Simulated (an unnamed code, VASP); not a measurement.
**HfMoC2: VASP beside the unnamed code**

File INCAR:

```
PREC = Accurate
ENCUT = 520
EDIFF = 1E-6
ISMEAR = -1
SIGMA = 0.1
LREAL = False
LASPH = True
NELM = 60
ALGO = Normal
ISIF = 2
LWAVE = False
LCHARG = False
GGA = PE
NBANDS = 24
```

File KPOINTS:

```
regular mesh
0
Gamma
  5 5 4
```

The input POSCAR:

```
HfMoC2
1.0
    3.2615458997     -0.0400230717      0.0517035391
   -0.0400230717      3.2491666009     -0.0112711519
    0.0726684806     -0.0158335225      4.4968801196
Hf Mo C
1 1 2
Direct
    0.0187300000      0.9801900000      0.9896300000
    0.5213800000      0.4956300000      0.5022600000
    0.9961900000      0.0183800000      0.4696800000
    0.4756000000      0.5198300000      0.0385700000
```

Input for the unnamed code:

```yaml
crystal:
  lattice:
    - [3.2615458997073294, -0.04002307166185089, 0.05170353907127108]
    - [-0.04002307166185089, 3.2491666009144398, -0.011271151884816574]
    - [0.07266848057535859, -0.015833522488325143, 4.496880119571991]
  atoms:
    - { symbol: Hf, position: [0.01873, 0.98019, 0.98963] }
    - { symbol: Mo, position: [0.52138, 0.49563, 0.50226] }
    - { symbol: C, position: [0.99619, 0.01838, 0.46968] }
    - { symbol: C, position: [0.4756, 0.51983, 0.03857] }
basis:
  ecutwfc: 540.0
  xc_grid: 2
kpoints:
  mp_grid:
    grid: [5, 5, 4]
hamiltonian:
  xc: pbe
scf:
  convergence:
    dr2_threshold: 1.0e-09
  occupations:
    method: fermi_dirac
    width: 0.1
output:
  forces: true
  stress: true
```

The cell comes from a database or a generator and needn't be the stable form of this composition.

Alike in both runs: task single point; functional PBE; k mesh 5 × 5 × 4; occupations fermi-dirac, width 0.1 eV; no spin polarisation.

|  | VASP | unnamed code |
| --- | --- | --- |
| version | VASP 6.6.1 | unnamed code |
| potentials or method | VASP PAW PBE potentials, release 64 (Hf_pv, Mo_sv, C) | plane waves, PAW |
| plane-wave cutoff (eV) | 520 | 540 |
| valence electrons in the cell | 32 | 48 |

```csv
,VASP,unnamed code,unnamed code less VASP
pressure (GPa),-7.1,-7.0,+0.14
largest component of the traceless stress (GPa),8.07,7.95,-0.111
rms of the force components (eV/Å),1.049,1.048,-0.0005
```

Atom by atom the forces differ by 0.005 eV/Å (rms over components). The functional is the same, so the differences come from potentials, cutoffs and numerics. The two sets of potentials don't hold the same shells in valence. The unnamed code warned: «stress_scf_threshold_loose».

Caveats: the k mesh is coarse (spacing up to 0.39 Å⁻¹), so the values aren't converged; forces of over 1 eV/Å show positions far from the minimum, so gaps and moduli don't describe the material at rest. The runs have no spin-orbit coupling, so splittings on Hf are missing.
